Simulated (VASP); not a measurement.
# SrTiO3 (Tausonite) (Pm-3m) in VASP: single point with r2SCAN

Aim: the single point of SrTiO3 (Tausonite) with r2SCAN.

Program: VASP 6.6.1. These are calculated values, not measurements. Logs are shortened: lines on timing, memory, paths and dates and some standing lists are left out, and cuts for length are marked.

## 1. Starting point

The structure is cubic, space group Pm-3m (No. 221). Conventional cell: a = 3.907 Å, b = 3.907 Å, c = 3.907 Å, α = 90.00°, β = 90.00°, γ = 90.00°. Around Sr (site symmetry m-3m) lie 12 O at 2.76 Å. Ti (site symmetry m-3m) has 6 O at 1.95 Å as nearest neighbours. O (site symmetry 4/mmm) is surrounded by 2 Ti at 1.95 Å.

## 2. Single point, r2SCAN

POSCAR

```
SrTiO3
1.0
    3.9068547134      0.0000000000      0.0000000000
    0.0000000000      3.9068547134      0.0000000000
    0.0000000000      0.0000000000      3.9068547134
Sr Ti O
1 1 3
Direct
    0.5000000000      0.5000000000      0.5000000000
    0.0000000000      0.0000000000      0.0000000000
    0.5000000000      0.0000000000      0.0000000000
    0.0000000000      0.5000000000      0.0000000000
    0.0000000000      0.0000000000      0.5000000000
```

INCAR.step1

```
ALGO     = Normal         # electronic algorithm
EDIFF    = 1E-4           # SCF threshold, eV
ENCUT    = 520            # plane-wave cutoff, eV
GGA      = PE             # functional
ISMEAR   = 0              # smearing method
LASPH    = T              # aspherical terms in the spheres
LCHARG   = F              # write CHGCAR
LREAL    = F              # projectors in reciprocal space
LWAVE    = T              # write WAVECAR
NBANDS   = 28             # bands
NELM     = 60             # most SCF steps
PREC     = Accurate       # precision mode
SIGMA    = 0.02           # smearing width, eV
```

INCAR.step2

```
ALGO     = Normal         # electronic algorithm
EDIFF    = 1E-6           # SCF threshold, eV
ENCUT    = 520            # plane-wave cutoff, eV
ISIF     = 2              # what is computed and relaxed
ISMEAR   = 0              # smearing method
ISTART   = 1            
LASPH    = T              # aspherical terms in the spheres
LCHARG   = F              # write CHGCAR
LMIXTAU  = T            
LREAL    = F              # projectors in reciprocal space
LWAVE    = F              # write WAVECAR
METAGGA  = R2SCAN         # meta-GGA
NBANDS   = 28             # bands
NELM     = 60             # most SCF steps
PREC     = Accurate       # precision mode
SIGMA    = 0.02           # smearing width, eV
```

KPOINTS

```
k-points
0
Gamma
  6 6 6
```

Potentials or basis: VASP PAW PBE potentials, release 64 (Sr_sv, Ti_sv, O).

Launch:

```
$ cat potpaw_PBE.64/Sr_sv/POTCAR potpaw_PBE.64/Ti_sv/POTCAR potpaw_PBE.64/O/POTCAR > POTCAR
$ cp INCAR.step1 INCAR
$ mpirun -np 1 vasp_std > vasp.out
$ cp INCAR.step2 INCAR
$ mpirun -np 1 vasp_std > vasp.out
```

OUTCAR:

```text
EDIFF = 1E-6
   ENCUT = 520
   ISIF = 2
   ISMEAR = 0
   ISTART = 1
   LASPH = T
   LREAL = F
   METAGGA = R2SCAN
   NELM = 60
   PREC = Accurate

 ion  position               nearest neighbor table
   1  0.500  0.500  0.500-   3 2.76   4 2.76   5 2.76   3 2.76   4 2.76   3 2.76   5 2.76   3 2.76
                             4 2.76   5 2.76   4 2.76   5 2.76   2 3.38   2 3.38   2 3.38   2 3.38
   2  0.000  0.000  0.000-   3 1.95   4 1.95   5 1.95   5 1.95   4 1.95   3 1.95   1 3.38   1 3.38
                             1 3.38   1 3.38   1 3.38   1 3.38   1 3.38   1 3.38
   3  0.500  0.000  0.000-   2 1.95   2 1.95   1 2.76   1 2.76   1 2.76   1 2.76
   4  0.000  0.500  0.000-   2 1.95   2 1.95   1 2.76   1 2.76   1 2.76   1 2.76
   5  0.000  0.000  0.500-   2 1.95   2 1.95   1 2.76   1 2.76   1 2.76   1 2.76

  LATTYP: Found a simple cubic cell.
 ALAT       =     3.9068547134

  Lattice vectors:

 A1 = (   3.9068547134,   0.0000000000,   0.0000000000)
 A2 = (   0.0000000000,   3.9068547134,   0.0000000000)
 A3 = (   0.0000000000,   0.0000000000,   3.9068547134)

Analysis of symmetry for initial positions (statically):
=====================================================================
 Subroutine PRICEL returns:
 Original cell was already a primitive cell.

 Routine SETGRP: Setting up the symmetry group for a
 simple cubic supercell.

 Subroutine GETGRP returns: Found 48 space group operations
[... 9 lines left out ...]

 Routine SETGRP: Setting up the symmetry group for a
 simple cubic supercell.

 Subroutine GETGRP returns: Found 48 space group operations
[... 11 lines left out ...]
                                     Primitive cell

  volume of cell :      59.6323

  direct lattice vectors                    reciprocal lattice vectors
     3.906854713  0.000000000  0.000000000     0.255960376  0.000000000  0.000000000
     0.000000000  3.906854713  0.000000000     0.000000000  0.255960376  0.000000000
     0.000000000  0.000000000  3.906854713     0.000000000  0.000000000  0.255960376

  length of vectors
     3.906854713  3.906854713  3.906854713     0.255960376  0.255960376  0.255960376

  position of ions in fractional coordinates (direct lattice)
     0.500000000  0.500000000  0.500000000
     0.000000000  0.000000000  0.000000000
     0.500000000  0.000000000  0.000000000
     0.000000000  0.500000000  0.000000000
     0.000000000  0.000000000  0.500000000

  ion indices of the primitive-cell ions
[... 71 lines left out ...]
   ENCUT  =  520.0 eV  38.22 Ry    6.18 a.u.   7.26  7.26  7.26*2*pi/ulx,y,z
   NELM   =     60;   NELMIN=  2; NELMDL=  0     # of ELM steps
   EDIFF  = 0.1E-05   stopping-criterion for ELM
   LREAL  =      F    real-space projection
   EDIFFG = 0.1E-04   stopping-criterion for IOM
   NSW    =      0    number of steps for IOM
   IBRION =     -1    ionic relax: 0-MD 1-quasi-New 2-CG
   NFREE  =      0    steps in history (QN), initial steepest desc. (CG)
   ISIF   =      2    stress and relaxation
   ISYM   =      2    0-nonsym 1-usesym 2-fastsym
   POTIM  = 0.5000    time-step for ionic-motion
   TEBEG  =    0.0;   TEEND  =   0.0 temperature during run
   PSTRESS=    0.0 pullay stress
   NELECT =      40.0000    total number of electrons
   NUPDOWN=      -1.0000    fix difference up-down
   EMIN   =  10.00;   EMAX   =-10.00  energy-range for DOS
   EFERMI =   0.00;   METHOD = LEGACY
   ISMEAR =     0;   SIGMA  =   0.02  broadening in eV -4-tet -1-fermi 0-gaus
   EFERMI_NEDOS =   21; number of points for ismear=-14 and -15
   IALGO  =     38    algorithm
   IMIX   =      4    mixing-type and parameters
     AMIX     =   0.40;   BMIX     =  1.00
     AMIX_MAG =   1.60;   BMIX_MAG =  1.00
  volume/ion in A,a.u.               =      11.93        80.48
  Fermi-wavevector in a.u.,A,eV,Ry     =   1.433071  2.708111 27.942165  2.053691
  Thomas-Fermi vector in A             =   2.552629
   LORBIT       =      0    0 simple, 1 ext, 2 COOP (PROOUT), +10 PAW based schemes
   METAGGA = R2SCAN    functional components
   LHFCALC =     F    Hartree Fock is set to
   AEXX    =    0.0000 exact exchange contribution
   IVDW    =     0    specifies the selected vdW correction
   LEPSILON=     F    determine dielectric tensor
   LRPA    =     F    only Hartree local field effects (RPA)
 non-spin polarized calculation
 Gauss-broadening in eV      SIGMA  =   0.02
  energy-cutoff  :      520.00
  volume of cell :       59.63
 maximum number of plane-waves:      1640
 NGX is ok and might be reduce to    30
   NGX = 15   NGY = 15   NGZ = 15

 number of electron      40.0000004 magnetization

 Free energy of the ion-electron system (eV)
  ---------------------------------------------------
  ext. energy  EPLUGINS =         0.00000000
  ---------------------------------------------------
  free energy    TOTEN  =       -63.32898821 eV

  energy without entropy =      -63.32898821  energy(sigma->0) =      -63.32898821

 E-fermi :   3.9488     XC(G=0): -11.9264

 val. band max:        3.8373632304   @ k =   0.5000   0.5000   0.5000
 cond. band min:       6.1099202802   @ k =   0.0000   0.0000   0.0000
 fundamental gap:      2.2725570498
 Fermi energy:         3.9487989815

 k-point     1 :       0.0000    0.0000    0.0000
  band No.  band energies     occupation
      1     -54.8426      2.00000
      2     -30.0388      2.00000
      3     -30.0388      2.00000
      4     -30.0388      2.00000
      5     -30.0371      2.00000
      6     -14.5757      2.00000
[... 609 lines left out ...]
     27      12.6577      0.00000
     28      12.6578      0.00000

------------------------ aborting loop because EDIFF is reached ----------------------------------------

  FORCE on cell =-STRESS in cart. coord.  units (eV):
  Direction    XX          YY          ZZ          XY          YZ          ZX
  --------------------------------------------------------------------------------------
  -------------------------------------------------------------------------------------
  Total        0.3475503      0.3475503      0.3475503     -0.0000000     -0.0000000      0.0000000
  in kB        9.3378412      9.3378412      9.3378412     -0.0000000     -0.0000000      0.0000000
  external PRESSURE =       9.3378412 kB  Pullay stress =       0.0000000 kB

 VOLUME and BASIS-vectors are now :
 -----------------------------------------------------------------------------
  energy-cutoff  :      520.00
  volume of cell :       59.63
      direct lattice vectors                 reciprocal lattice vectors
     3.906854713  0.000000000  0.000000000     0.255960376  0.000000000  0.000000000
     0.000000000  3.906854713  0.000000000     0.000000000  0.255960376  0.000000000
     0.000000000  0.000000000  3.906854713     0.000000000  0.000000000  0.255960376

 POSITION                                       TOTAL-FORCE (eV/Angst)
 -----------------------------------------------------------------------------------
      1.95343      1.95343      1.95343         0.000000      0.000000      0.000000
      0.00000      0.00000      0.00000         0.000000      0.000000      0.000000
      1.95343      0.00000      0.00000         0.000000      0.000000      0.000000
      0.00000      1.95343      0.00000         0.000000      0.000000      0.000000
      0.00000      0.00000      1.95343         0.000000      0.000000      0.000000
 -----------------------------------------------------------------------------------
    total drift:                                0.000000     -0.000000      0.000000

  FREE ENERGIE OF THE ION-ELECTRON SYSTEM (eV)
  ---------------------------------------------------
  free  energy   TOTEN  =       -63.3289882149 eV

  energy  without entropy=      -63.3289882149  energy(sigma->0) =      -63.32898821
```

OUTCAR.step1:

```text
EDIFF = 1E-4
   ENCUT = 520
   GGA = PE
   ISMEAR = 0
[... 849 lines left out ...]
      0.00000      0.00000      0.00000         0.000000      0.000000      0.000000
      1.95343      0.00000      0.00000         0.000000      0.000000      0.000000
      0.00000      1.95343      0.00000         0.000000      0.000000      0.000000
      0.00000      0.00000      1.95343         0.000000      0.000000      0.000000
 -----------------------------------------------------------------------------------
    total drift:                                0.000000     -0.000000      0.000000

  FREE ENERGIE OF THE ION-ELECTRON SYSTEM (eV)
  ---------------------------------------------------
  free  energy   TOTEN  =       -40.0786495759 eV

  energy  without entropy=      -40.0786495759  energy(sigma->0) =      -40.07864958
```

Wall time 1.7 min (1 thread of Intel Xeon Platinum 8559C (Emerald Rapids), shared host); peak memory 0.19 GiB.

Results:

```yaml
Free_energy: -63.3290 eV
Pressure: 0.9 GPa
Band_gap_on_the_k_mesh: 2.27 eV, indirect (least direct gap 2.66 eV)
```

Levels at points of the mesh, in eV from the valence-band top:
```csv
k point,band 18,band 19,band 20,band 21,band 22,band 23
"(0.00, 0.00, 0.00)",-0.38,-0.38,-0.38,2.27,2.27,2.27
"(0.50, 0.00, 0.00)",-2.00,-0.77,-0.77,2.43,4.17,4.17
"(0.50, 0.50, 0.00)",-1.61,-1.61,-0.09,4.18,4.18,4.66
"(0.50, 0.50, 0.50)",0.00,0.00,0.00,4.87,4.87,4.87
```

Caveat: the PAW data sets were made with another functional, which shifts forces and pressure a little. A k mesh can miss the band edges.
